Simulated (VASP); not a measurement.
# Mn2Ge (F-43m) in VASP: further runs

One crystal, Mn2Ge, is run at these levels: PBE, rev-vdW-DF2, MS2; tasks: single point, atomic charges.

Program: VASP 6.6.1. These are calculated values, not measurements. Logs are shortened: lines on timing, memory, paths and dates and some standing lists are left out, and cuts for length are marked.

### 1 The crystal as given

It takes space group F-43m (No. 216, cubic). Conventional cell: a = 5.462 Å, b = 5.462 Å, c = 5.462 Å, α = 90.00°, β = 90.00°, γ = 90.00°. Ge (site symmetry -43m) has 4 Mn at 2.37 Å as nearest neighbours. Mn (site symmetry -43m) is surrounded by 4 Mn at 2.37 Å. Mn (site symmetry -43m) has 4 Ge at 2.37 Å and 4 Mn at 2.37 Å as nearest neighbours.

The cell comes from a database or a generator and needn't be the stable form of this composition.

### 2 Single point, PBE, collinear spin, ferromagnetic start

Contents of INCAR:

```
SYSTEM = Mn2Ge
ALGO = Fast ; EDIFF = 1E-7
ENCUT = 520 ; GGA = PE
ISIF = 2 ; ISMEAR = 0
ISPIN = 2 ; LASPH = .TRUE.
LCHARG = .TRUE. ; LELF = .TRUE.
LMAXMIX = 4 ; LORBIT = 11
LREAL = .FALSE. ; LVHAR = .TRUE.
LWAVE = .FALSE. ; MAGMOM = 0 4 4
NELM = 120 ; PREC = Accurate
SIGMA = 0.05
```

Contents of KPOINTS:

```
k-points
0
G
  8 8 8
  0 0 0
```

Contents of POSCAR:

```
Mn2Ge
1.0
    0.0000000000      2.7309590000      2.7309590000
    2.7309590000      0.0000000000      2.7309590000
    2.7309590000      2.7309590000      0.0000000000
Ge Mn
1 2
Cartesian
    4.0964385000      4.0964385000      4.0964385000
    1.3654795000      1.3654795000      1.3654795000
    0.0000000000      0.0000000000      0.0000000000
```

Potentials or basis: VASP PAW PBE potentials, release 54 (Ge_d, Mn_pv).

Launch:

```bash
> cat potpaw_PBE.54/Ge_d/POTCAR potpaw_PBE.54/Mn_pv/POTCAR > POTCAR
> mpirun -np 1 vasp_std > vasp.out
```

OUTCAR:

```text
SYSTEM = Mn2Ge
   EDIFF = 1E-7
   ENCUT = 520
   GGA = PE
   ISIF = 2
   ISMEAR = 0
   ISPIN = 2
   LASPH = .TRUE.
   LORBIT = 11
   LREAL = .FALSE.
   NELM = 120
   PREC = Accurate

 ion  position               nearest neighbor table
   1  0.750  0.750  0.750-   3 2.37   3 2.37   3 2.37   3 2.37   2 2.73   2 2.73   2 2.73   2 2.73
                             2 2.73   2 2.73
   2  0.250  0.250  0.250-   3 2.37   3 2.37   3 2.37   3 2.37   1 2.73   1 2.73   1 2.73   1 2.73
                             1 2.73   1 2.73
   3  0.000  0.000  0.000-   1 2.37   1 2.37   1 2.37   1 2.37   2 2.37   2 2.37   2 2.37   2 2.37

  LATTYP: Found a face centered cubic cell.
 ALAT       =     5.4619180000

  Lattice vectors:

 A1 = (   0.0000000000,   2.7309590000,   2.7309590000)
 A2 = (   2.7309590000,   0.0000000000,   2.7309590000)
 A3 = (   2.7309590000,   2.7309590000,   0.0000000000)

Analysis of symmetry for initial positions (statically):
=====================================================================
 Subroutine PRICEL returns:
 Original cell was already a primitive cell.

 Routine SETGRP: Setting up the symmetry group for a
 face centered cubic supercell.

 Subroutine GETGRP returns: Found 24 space group operations
 (whereof 24 operations were pure point group operations)
 out of a pool of 48 trial point group operations.

The static configuration has the point symmetry T_d .

Analysis of symmetry for dynamics (positions and initial velocities):
=====================================================================
 Subroutine PRICEL returns:
 Original cell was already a primitive cell.

 Routine SETGRP: Setting up the symmetry group for a
 face centered cubic supercell.

 Subroutine GETGRP returns: Found 24 space group operations
 (whereof 24 operations were pure point group operations)
 out of a pool of 48 trial point group operations.

The dynamic configuration has the point symmetry T_d .

Analysis of structural, dynamic, and magnetic symmetry:
=====================================================================
 Subroutine PRICEL returns:
 Original cell was already a primitive cell.

 Routine SETGRP: Setting up the symmetry group for a
 face centered cubic supercell.

 Subroutine GETGRP returns: Found 24 space group operations
 (whereof 24 operations were pure point group operations)
 out of a pool of 48 trial point group operations.

The overall configuration has the point symmetry T_d .

 Subroutine INISYM returns: Found 24 space group operations
[... 125 lines left out ...]
   LHFCALC =     F    Hartree Fock is set to
   AEXX    =    0.0000 exact exchange contribution
   IVDW    =     0    specifies the selected vdW correction
   LEPSILON=     F    determine dielectric tensor
   LRPA    =     F    only Hartree local field effects (RPA)
 spin polarized calculation
 RMM-DIIS sequential band-by-band and
 Gauss-broadening in eV      SIGMA  =   0.05
  energy-cutoff  :      520.00
  volume of cell :       40.74
 maximum number of plane-waves:      1121
 NGX is ok and might be reduce to    30
   NGX = 15   NGY = 15   NGZ = 15

 number of electron      40.0000009 magnetization       0.0010283

 Free energy of the ion-electron system (eV)
  ---------------------------------------------------
  ext. energy  EPLUGINS =         0.00000000
  ---------------------------------------------------
  free energy    TOTEN  =       -22.10501950 eV

  energy without entropy =      -22.10198795  energy(sigma->0) =      -22.10350372

 E-fermi :   8.2202     XC(G=0): -12.5824

 val. band max:        8.1986812764   @ k =  -0.3750   0.5000   0.1250
 cond. band min:       8.2541232883   @ k =   0.5000   0.3750   0.0000
 fundamental gap:      0.0554420119
 Fermi energy:         8.2202220399

 spin component 1

 k-point     1 :       0.0000    0.0000    0.0000
  band No.  band energies     occupation
      1     -39.8055      1.00000
      2     -39.8055      1.00000
      3     -39.8055      1.00000
      4     -39.3625      1.00000
      5     -39.3625      1.00000
      6     -39.3625      1.00000
[... 733 lines left out ...]
     27      16.2040      0.00000
     28      18.2173      0.00000

 [... further k-points ...]

 spin component 2

 k-point     1 :       0.0000    0.0000    0.0000
  band No.  band energies     occupation
      1     -39.8050      1.00000
      2     -39.8050      1.00000
      3     -39.8050      1.00000
      4     -39.3617      1.00000
      5     -39.3617      1.00000
      6     -39.3617      1.00000
[... 733 lines left out ...]
     27      16.2042      0.00000
     28      18.2178      0.00000

 [... further k-points ...]

------------------------ aborting loop because EDIFF is reached ----------------------------------------

  FORCE on cell =-STRESS in cart. coord.  units (eV):
  Direction    XX          YY          ZZ          XY          YZ          ZX
  --------------------------------------------------------------------------------------
  -------------------------------------------------------------------------------------
  Total       -0.0681030     -0.0681030     -0.0681030      0.0000000      0.0000000      0.0000000
  in kB       -2.6785576     -2.6785576     -2.6785576      0.0000000      0.0000000      0.0000000
  external PRESSURE =      -2.6785576 kB  Pullay stress =       0.0000000 kB

 VOLUME and BASIS-vectors are now :
 -----------------------------------------------------------------------------
  energy-cutoff  :      520.00
  volume of cell :       40.74
      direct lattice vectors                 reciprocal lattice vectors
     0.000000000  2.730959000  2.730959000    -0.183085868  0.183085868  0.183085868
     2.730959000  0.000000000  2.730959000     0.183085868 -0.183085868  0.183085868
     2.730959000  2.730959000  0.000000000     0.183085868  0.183085868 -0.183085868

 POSITION                                       TOTAL-FORCE (eV/Angst)
 -----------------------------------------------------------------------------------
      4.09644      4.09644      4.09644         0.000000      0.000000     -0.000000
      1.36548      1.36548      1.36548        -0.000000     -0.000000     -0.000000
      0.00000      0.00000      0.00000         0.000000      0.000000      0.000000
 -----------------------------------------------------------------------------------
    total drift:                                0.000003      0.000003      0.000003

  FREE ENERGIE OF THE ION-ELECTRON SYSTEM (eV)
  ---------------------------------------------------
  free  energy   TOTEN  =       -22.1050195014 eV

  energy  without entropy=      -22.1019879460  energy(sigma->0) =      -22.10350372

 total charge

# of ion       s       p       d       tot
------------------------------------------
    1        1.109   1.327  10.108  12.544
    2        0.378   6.271   5.147  11.796
    3        0.405   6.404   5.308  12.117
--------------------------------------------------
tot          1.891  14.002  20.563  36.456

 magnetization (x)

# of ion       s       p       d       tot
------------------------------------------
    1       -0.000  -0.000   0.000  -0.000
    2       -0.000   0.000   0.000   0.000
    3        0.000   0.000   0.001   0.001
--------------------------------------------------
tot         -0.000  -0.000   0.001   0.001
```

It took 85 s on 1 thread of Intel Xeon Platinum 8488C (Sapphire Rapids), shared host; peak memory 0.21 GiB.

Results:

```yaml
Free_energy: -22.1050 eV
Pressure: -0.3 GPa
Band_gap_on_the_k_mesh: none (metal or under the smearing width)
Net_moment: 0.00 μB per cell
Valence_electrons_inside_the_program's_atomic_spheres: Ge 12.54; Mn 11.80, 12.12
```

Levels at points of the mesh, in eV from the Fermi level:
Spin up:
```tsv
k point	band 18	band 19	band 20	band 21	band 22	band 23
(0.00, 0.00, 0.00)	-1.03	-1.03	-1.03	1.14	1.14	5.14
(0.50, 0.00, 0.00)	-1.60	0.06	0.06	0.66	0.66	1.03
(0.50, 0.50, 0.00)	-0.95	-0.95	-0.65	-0.37	0.61	1.07
```
Spin down:
```csv
k point,band 17,band 18,band 19,band 20,band 21,band 22,band 23,band 24
"(0.00, 0.00, 0.00)",-2.22,-1.03,-1.03,-1.03,1.14,1.14,5.14,5.14
"(0.50, 0.00, 0.00)",-1.78,-1.60,0.06,0.06,0.66,0.66,1.03,4.41
"(0.50, 0.50, 0.00)",-1.93,-0.95,-0.95,-0.65,-0.37,0.61,1.07,1.07
```

Caveat: the starting moments collapsed, and a magnetic state may lie lower.

[end of part 1 of 2]
